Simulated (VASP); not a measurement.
Wanted: the native input for a VASP 6.6.1 run.

| Property | Result |
| --- | --- |
| Task | single point |
| Functional | PBEsol |
| Potentials or basis | VASP PAW PBE potentials, release 64 (La, Ag, Sb) |
| Cutoff | 520 eV |
| k mesh | 8 × 8 × 4 |
| Occupations | gaussian, width 0.1 eV |
| Spin | no spin polarisation |
| Dipole correction | no |
| Further INCAR settings | ALGO = Normal; EDIFF = 1e-06; NBANDS = 42 |

The structure of LaAgSb2 lies in POSCAR:

```
LaAgSb2
1.0
    4.3120014121      0.0000000000      0.0000000000
    0.0000000000      4.3120014121      0.0000000000
    0.0000000000      0.0000000000     10.3305207229
La Ag Sb
2 2 4
Direct
    0.0000000000      0.5000000000      0.2579356589
    0.5000000000      0.0000000000      0.7420643411
    0.0000000000      0.0000000000      0.0000000000
    0.5000000000      0.5000000000      0.0000000000
    0.0000000000      0.5000000000      0.8256080487
    0.5000000000      0.0000000000      0.1743919513
    0.0000000000      0.0000000000      0.5000000000
    0.5000000000      0.5000000000      0.5000000000
```

These files were run (other wordings do the same):

INCAR

```
  PREC = Accurate
  ENCUT = 520
  EDIFF = 1E-6
  ISMEAR = 0
  SIGMA = 0.1
  LREAL = F
  LASPH = T
  NELM = 80
  ALGO = Normal
  ISIF = 2
  LWAVE = F
  LCHARG = T
  GGA = PS
  LELF = T
  LVHAR = T
  NBANDS = 42
```

KPOINTS

```
Automatic mesh
0
Gamma
  8 8 4
```

Potentials or basis: VASP PAW PBE potentials, release 64 (La, Ag, Sb).

Run with:

```sh
$ cat potpaw_PBE.64/La/POTCAR potpaw_PBE.64/Ag/POTCAR potpaw_PBE.64/Sb/POTCAR > POTCAR
$ mpirun -np 1 vasp_std > vasp.out
```

Results of the run:

```
Pressure               : 4.9 GPa
Largest force          : 0.007 eV/Å
Band gap on the k mesh : zero (bands 32 and 33 overlap by 0.84 eV)
```

Caveat: the cell stands under pressure; the PAW data sets were made with another functional, which shifts forces and pressure a little; spin-orbit coupling is left out, which moves the levels of the heavy elements.

Run time: 4.9 min on 1 thread of Intel(R) Xeon(R) 6975P-C (Granite Rapids), on a shared host, peak memory 0.51 GiB.
